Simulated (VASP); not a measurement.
# Ti3Pd5 (P4/mmm) in VASP: single point with r2SCAN

Aim: the single point of Ti3Pd5 with r2SCAN.

Everything below comes from runs of VASP 6.6.1. Logs are shortened: lines on timing, memory, paths and dates and some standing lists are left out, and cuts for length are marked.

## Step 1: The cell of the first run

The structure is tetragonal, space group P4/mmm (No. 123). The conventional cell has a = 3.294 Å, b = 3.294 Å, c = 11.545 Å, α = 90.00°, β = 90.00°, γ = 90.00°. Ti (site symmetry 4mm) has 9 Pd at 2.74 to 2.89 Å and 5 Ti at 2.89 to 3.29 Å within 3.6 Å. Ti (site symmetry 4/mmm) has 10 Pd at 2.74 to 2.89 Å and 4 Ti at 3.29 Å within 3.6 Å. Within 3.6 Å of Pd (site symmetry 4mm) lie 5 Ti at 2.74 to 2.89 Å and 9 Pd at 2.74 to 3.29 Å. Pd (site symmetry 4/mmm) has 8 Ti at 2.74 Å and 6 Pd at 2.89 to 3.29 Å within 3.6 Å. Pd (site symmetry 4mm) has 5 Ti at 2.74 to 2.89 Å and 9 Pd at 2.74 to 3.29 Å within 3.6 Å.

## Step 2: Single point, r2SCAN

The input, POSCAR:

```
Ti3Pd5
1.0
    3.2939940000      0.0000000000      0.0000000000
    0.0000000000      3.2939940000      0.0000000000
    0.0000000000      0.0000000000     11.5446250000
Ti Pd
3 5
Direct
    0.5000000000      0.5000000000      0.1250000000
    0.5000000000      0.5000000000      0.8750000000
    0.0000000000      0.0000000000      0.5000000000
    0.0000000000      0.0000000000      0.2500000000
    0.0000000000      0.0000000000      0.7500000000
    0.0000000000      0.0000000000      0.0000000000
    0.5000000000      0.5000000000      0.3750000000
    0.5000000000      0.5000000000      0.6250000000
```

The input, INCAR.step1:

```
SYSTEM = Ti3Pd5
PREC = Accurate ; ENCUT = 520
ISMEAR = -1 ; SIGMA = 0.1
LREAL = .FALSE. ; LASPH = .TRUE.
NELM = 100 ; NBANDS = 53
GGA = PE ; ALGO = Normal
EDIFF = 1E-4 ; LWAVE = .TRUE.
LCHARG = .FALSE.
```

The input, INCAR.step2:

```
SYSTEM = Ti3Pd5
PREC = Accurate ; ENCUT = 520
EDIFF = 1E-6 ; ISMEAR = -1
SIGMA = 0.1 ; LREAL = .FALSE.
LASPH = .TRUE. ; NELM = 100
ALGO = Normal ; ISIF = 2
LWAVE = .FALSE. ; LCHARG = .TRUE.
METAGGA = R2SCAN ; LMIXTAU = .TRUE.
LELF = .TRUE. ; LVHAR = .TRUE.
NBANDS = 53 ; ISTART = 1
```

The input, KPOINTS:

```
Automatic mesh
0
G
  10 10 3
  0 0 0
```

Potentials or basis: VASP PAW PBE potentials, release 64 (Ti_sv, Pd).

Launch:

```sh
$ cat potpaw_PBE.64/Ti_sv/POTCAR potpaw_PBE.64/Pd/POTCAR > POTCAR
$ cp INCAR.step1 INCAR
$ mpirun -np 1 vasp_std > vasp.out
$ cp INCAR.step2 INCAR
$ mpirun -np 1 vasp_std > vasp.out
```

OUTCAR:

```text
SYSTEM = Ti3Pd5
   PREC = Accurate
   ENCUT = 520
   EDIFF = 1E-6
   ISMEAR = -1
   LREAL = .FALSE.
   LASPH = .TRUE.
   NELM = 100
   ISIF = 2
   METAGGA = R2SCAN
   ISTART = 1

 ion  position               nearest neighbor table
   1  0.500  0.500  0.125-   4 2.74   6 2.74   4 2.74   6 2.74   4 2.74   6 2.74   4 2.74   6 2.74
                             2 2.89   7 2.89
   2  0.500  0.500  0.875-   5 2.74   6 2.74   5 2.74   6 2.74   5 2.74   6 2.74   5 2.74   6 2.74
                             1 2.89   8 2.89
   3  0.000  0.000  0.500-   7 2.74   8 2.74   7 2.74   8 2.74   7 2.74   8 2.74   7 2.74   8 2.74
                             4 2.89   5 2.89
   4  0.000  0.000  0.250-   1 2.74   7 2.74   1 2.74   7 2.74   1 2.74   7 2.74   1 2.74   7 2.74
                             6 2.89   3 2.89
   5  0.000  0.000  0.750-   2 2.74   8 2.74   2 2.74   8 2.74   2 2.74   8 2.74   2 2.74   8 2.74
                             6 2.89   3 2.89
   6  0.000  0.000  0.000-   1 2.74   2 2.74   1 2.74   2 2.74   1 2.74   2 2.74   1 2.74   2 2.74
                             4 2.89   5 2.89
   7  0.500  0.500  0.375-   3 2.74   4 2.74   3 2.74   4 2.74   3 2.74   4 2.74   3 2.74   4 2.74
                             1 2.89   8 2.89
   8  0.500  0.500  0.625-   3 2.74   5 2.74   3 2.74   5 2.74   3 2.74   5 2.74   3 2.74   5 2.74
                             2 2.89   7 2.89

  LATTYP: Found a simple tetragonal cell.
 ALAT       =     3.2939940000
 C/A-ratio  =     3.5047498569

  Lattice vectors:

 A1 = (   3.2939940000,   0.0000000000,   0.0000000000)
 A2 = (   0.0000000000,   3.2939940000,   0.0000000000)
 A3 = (   0.0000000000,   0.0000000000,  11.5446250000)

Analysis of symmetry for initial positions (statically):
=====================================================================
 Subroutine PRICEL returns:
 Original cell was already a primitive cell.

 Routine SETGRP: Setting up the symmetry group for a
 simple tetragonal supercell.

 Subroutine GETGRP returns: Found 16 space group operations
 (whereof 16 operations were pure point group operations)
 out of a pool of 16 trial point group operations.

The static configuration has the point symmetry D_4h.

Analysis of symmetry for dynamics (positions and initial velocities):
=====================================================================
 Subroutine PRICEL returns:
 Original cell was already a primitive cell.

 Routine SETGRP: Setting up the symmetry group for a
 simple tetragonal supercell.

[... 115 lines left out ...]
   NELM   =    100;   NELMIN=  2; NELMDL=  0     # of ELM steps
   EDIFF  = 0.1E-05   stopping-criterion for ELM
   LREAL  =      F    real-space projection
   EDIFFG = 0.1E-04   stopping-criterion for IOM
   NSW    =      0    number of steps for IOM
   IBRION =     -1    ionic relax: 0-MD 1-quasi-New 2-CG
   NFREE  =      0    steps in history (QN), initial steepest desc. (CG)
   ISIF   =      2    stress and relaxation
   ISYM   =      2    0-nonsym 1-usesym 2-fastsym
   POTIM  = 0.5000    time-step for ionic-motion
   TEBEG  =    0.0;   TEEND  =   0.0 temperature during run
   PSTRESS=    0.0 pullay stress
   NELECT =      86.0000    total number of electrons
   NUPDOWN=      -1.0000    fix difference up-down
   EMIN   =  10.00;   EMAX   =-10.00  energy-range for DOS
   EFERMI =   0.00;   METHOD = LEGACY
   ISMEAR =    -1;   SIGMA  =   0.10  broadening in eV -4-tet -1-fermi 0-gaus
   EFERMI_NEDOS =   21; number of points for ismear=-14 and -15
   IALGO  =     38    algorithm
   IMIX   =      4    mixing-type and parameters
     AMIX     =   0.40;   BMIX     =  1.00
     AMIX_MAG =   1.60;   BMIX_MAG =  1.00
  volume/ion in A,a.u.               =      15.66       105.67
  Fermi-wavevector in a.u.,A,eV,Ry     =   1.444217  2.729175 28.378531  2.085763
  Thomas-Fermi vector in A             =   2.562537
   LORBIT       =      0    0 simple, 1 ext, 2 COOP (PROOUT), +10 PAW based schemes
   METAGGA = R2SCAN    functional components
   LHFCALC =     F    Hartree Fock is set to
   AEXX    =    0.0000 exact exchange contribution
   IVDW    =     0    specifies the selected vdW correction
   LEPSILON=     F    determine dielectric tensor
   LRPA    =     F    only Hartree local field effects (RPA)
 non-spin polarized calculation
  energy-cutoff  :      520.00
  volume of cell :      125.26
 maximum number of plane-waves:      3400
   NGX = 13   NGY = 13   NGZ = 43

 number of electron      86.0000039 magnetization

 Free energy of the ion-electron system (eV)
  ---------------------------------------------------
  ext. energy  EPLUGINS =         0.00000000
  ---------------------------------------------------
  free energy    TOTEN  =      -158.39604915 eV

  energy without entropy =     -158.18808234  energy(sigma->0) =     -158.29206575

 E-fermi :   9.5962     XC(G=0): -13.5317

 val. band max:        9.5940668754   @ k =   0.4000   0.2000   0.3333
 cond. band min:       9.6178729023   @ k =   0.4000   0.1000   0.3333
 fundamental gap:      0.0238060268
 Fermi energy:         9.5961829257

 k-point     1 :       0.0000    0.0000    0.0000
  band No.  band energies     occupation
      1     -50.3531      2.00000
      2     -50.3298      2.00000
      3     -50.2536      2.00000
      4     -25.6104      2.00000
      5     -25.4909      2.00000
      6     -25.4909      2.00000
[... 1333 lines left out ...]
     52      11.1475      0.00000
     53      11.5469      0.00000

 [... further k-points ...]
[... 5 lines left out ...]
  --------------------------------------------------------------------------------------
  -------------------------------------------------------------------------------------
  Total       -1.6631444     -1.6631444     -3.6536483      0.0000000      0.0000000     -0.0000000
  in kB      -21.2723317    -21.2723317    -46.7317327      0.0000000      0.0000000     -0.0000000
  external PRESSURE =     -29.7587987 kB  Pullay stress =       0.0000000 kB

 VOLUME and BASIS-vectors are now :
 -----------------------------------------------------------------------------
  energy-cutoff  :      520.00
  volume of cell :      125.26
      direct lattice vectors                 reciprocal lattice vectors
     3.293994000  0.000000000  0.000000000     0.303582824  0.000000000  0.000000000
     0.000000000  3.293994000  0.000000000     0.000000000  0.303582824  0.000000000
     0.000000000  0.000000000 11.544625000     0.000000000  0.000000000  0.086620397

 POSITION                                       TOTAL-FORCE (eV/Angst)
 -----------------------------------------------------------------------------------
      1.64700      1.64700      1.44308        -0.000000     -0.000000      1.722888
      1.64700      1.64700     10.10155         0.000000     -0.000000     -1.722888
      0.00000      0.00000      5.77231         0.000000      0.000000      0.000000
      0.00000      0.00000      2.88616         0.000000      0.000000     -1.276178
      0.00000      0.00000      8.65847         0.000000      0.000000      1.276178
      0.00000      0.00000      0.00000         0.000000      0.000000      0.000000
      1.64700      1.64700      4.32923        -0.000000     -0.000000      0.897998
      1.64700      1.64700      7.21539         0.000000     -0.000000     -0.897998
 -----------------------------------------------------------------------------------
    total drift:                                0.000000     -0.000000     -0.000000

  FREE ENERGIE OF THE ION-ELECTRON SYSTEM (eV)
  ---------------------------------------------------
  free  energy   TOTEN  =      -158.3960491462 eV

  energy  without entropy=     -158.1880823442  energy(sigma->0) =     -158.29206575
```

OSZICAR.step1:

```text
N       E                     dE             d eps       ncg     rms          rms(c)
DAV:   1     0.100078645473E+04    0.10008E+04   -0.41980E+04  4492   0.184E+03
DAV:   2     0.516000559613E+02   -0.94919E+03   -0.91843E+03  4512   0.525E+02
DAV:   3    -0.506175409374E+02   -0.10222E+03   -0.98254E+02  6331   0.153E+02
DAV:   4    -0.613475698433E+02   -0.10730E+02   -0.10647E+02  7083   0.437E+01
DAV:   5    -0.618457101838E+02   -0.49814E+00   -0.49771E+00  5940   0.790E+00    0.210E+01
DAV:   6    -0.596857330489E+02    0.21600E+01   -0.72242E+01  6465   0.427E+01    0.258E+01
DAV:   7    -0.564224697569E+02    0.32633E+01   -0.59373E+01  6585   0.429E+01    0.117E+01
DAV:   8    -0.563331853926E+02    0.89284E-01   -0.38371E+01  6507   0.226E+01    0.911E+00
DAV:   9    -0.544075839062E+02    0.19256E+01   -0.37311E+00  6463   0.106E+01    0.388E+00
DAV:  10    -0.542426469226E+02    0.16494E+00   -0.28087E+00  6959   0.769E+00    0.279E+00
DAV:  11    -0.542202169560E+02    0.22430E-01   -0.49697E-01  6409   0.316E+00    0.204E+00
DAV:  12    -0.542022524339E+02    0.17965E-01   -0.11697E-01  6488   0.245E+00    0.115E+00
DAV:  13    -0.541890186615E+02    0.13234E-01   -0.45193E-02  6619   0.128E+00    0.325E-01
DAV:  14    -0.541876123758E+02    0.14063E-02   -0.90833E-03  5827   0.488E-01    0.122E-01
DAV:  15    -0.541874896106E+02    0.12277E-03   -0.85173E-04  5223   0.194E-01    0.616E-02
DAV:  16    -0.541875005349E+02   -0.10924E-04   -0.49254E-04  4484   0.131E-01
   1 F= -.54187501E+02 E0= -.54066605E+02  d E =-.241791E+00
```

Run time: 11 min. Hardware: 1 thread of Intel Xeon Platinum 8488C (Sapphire Rapids), shared host; peak memory 0.37 GiB.

What came out:

```yaml
Free_energy: -158.3960 eV
Pressure: -3.0 GPa
Largest_force: 1.723 eV/Å
Band_gap_on_the_k_mesh: zero (band 43 reaches 9.96 eV, above the bottom of band 44 at 8.77 eV)
```

Forces on the atoms (eV/Å):
```
Ti   0.000  0.000  1.723
Ti   0.000  0.000 -1.723
Ti   0.000  0.000  0.000
Pd   0.000  0.000 -1.276
Pd   0.000  0.000  1.276
Pd   0.000  0.000  0.000
Pd   0.000  0.000  0.898
Pd   0.000  0.000 -0.898
```

Caveat: the PAW data sets were made with another functional, which shifts forces and pressure a little.
